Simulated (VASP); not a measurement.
Wanted: the native input for a VASP 6.6.1 run.

| Item | Value |
| --- | --- |
| Task | work function |
| Functional | PBE |
| Potentials or basis | VASP PAW PBE potentials, release 64 (Ti_sv, Os) |
| Cutoff | 520 eV |
| k mesh | 9 × 6 × 1 |
| Occupations | gaussian, width 0.05 eV |
| Spin | no spin polarisation |
| Dipole correction | yes |
| Further INCAR settings | ALGO = Normal; EDIFF = 1e-06 |

The structure of TiOs lies in POSCAR:

```
TiOs
1.0
    3.0800000000      0.0000000000      0.0000000000
    0.0000000000      4.3557777721      0.0000000000
    0.0000000000      0.0000000000     25.8894444303
Ti Os
6 6
Direct
    0.5000000000      0.0000000000      0.2896933544
    0.5000000000      0.5000000000      0.3738160126
    0.5000000000      0.0000000000      0.4579386709
    0.5000000000      0.5000000000      0.5420613291
    0.5000000000      0.0000000000      0.6261839874
    0.5000000000      0.5000000000      0.7103066456
    0.0000000000      0.5000000000      0.2896933544
    0.0000000000      0.0000000000      0.3738160126
    0.0000000000      0.5000000000      0.4579386709
    0.0000000000      0.0000000000      0.5420613291
    0.0000000000      0.5000000000      0.6261839874
    0.0000000000      0.0000000000      0.7103066456
```

The cell isn't the ideal one: the (1 1 0) slab of TiOs, cut from the database cell, not relaxed.

One way to write it, as run:

INCAR

```
SYSTEM = TiOs
PREC     = Accurate       ! precision mode
ENCUT    = 520            ! plane-wave cutoff, eV
EDIFF    = 1E-6           ! SCF threshold, eV
ISMEAR   = 0              ! smearing method
SIGMA    = 0.05           ! smearing width, eV
LREAL    = .FALSE.        ! projectors in reciprocal space
LASPH    = .TRUE.         ! aspherical terms in the spheres
NELM     = 80             ! most SCF steps
ALGO     = Normal         ! electronic algorithm
ISIF     = 2              ! what is computed and relaxed
LWAVE    = .FALSE.        ! write WAVECAR
LCHARG   = .TRUE.         ! write CHGCAR
LDIPOL   = .TRUE.       
IDIPOL   = 3            
DIPOL    = 0.5 0.5 0.500
GGA      = PE             ! functional
LELF     = .TRUE.         ! ELF
LVHAR    = .TRUE.       
LVACPOTAV= .TRUE.
```

KPOINTS

```
regular mesh
0
G
  9 6 1
  0 0 0
```

Potentials or basis: VASP PAW PBE potentials, release 64 (Ti_sv, Os).

Launch:

```bash
$ cat potpaw_PBE.64/Ti_sv/POTCAR potpaw_PBE.64/Os/POTCAR > POTCAR
$ mpirun -np 1 vasp_std > vasp.out
```

Results of the run:

```json
{
 "Largest force": "1.376 eV/Å",
 "Band gap on the k mesh": "none (metal or under the smearing width)",
 "Work function of the upper face": "4.96 eV",
 "Work function of the lower face": "4.96 eV"
}
```

Wall time 14 min on 1 thread of Intel(R) Xeon(R) Platinum 8488C (Sapphire Rapids), with other jobs on the host, peak memory 0.62 GiB.
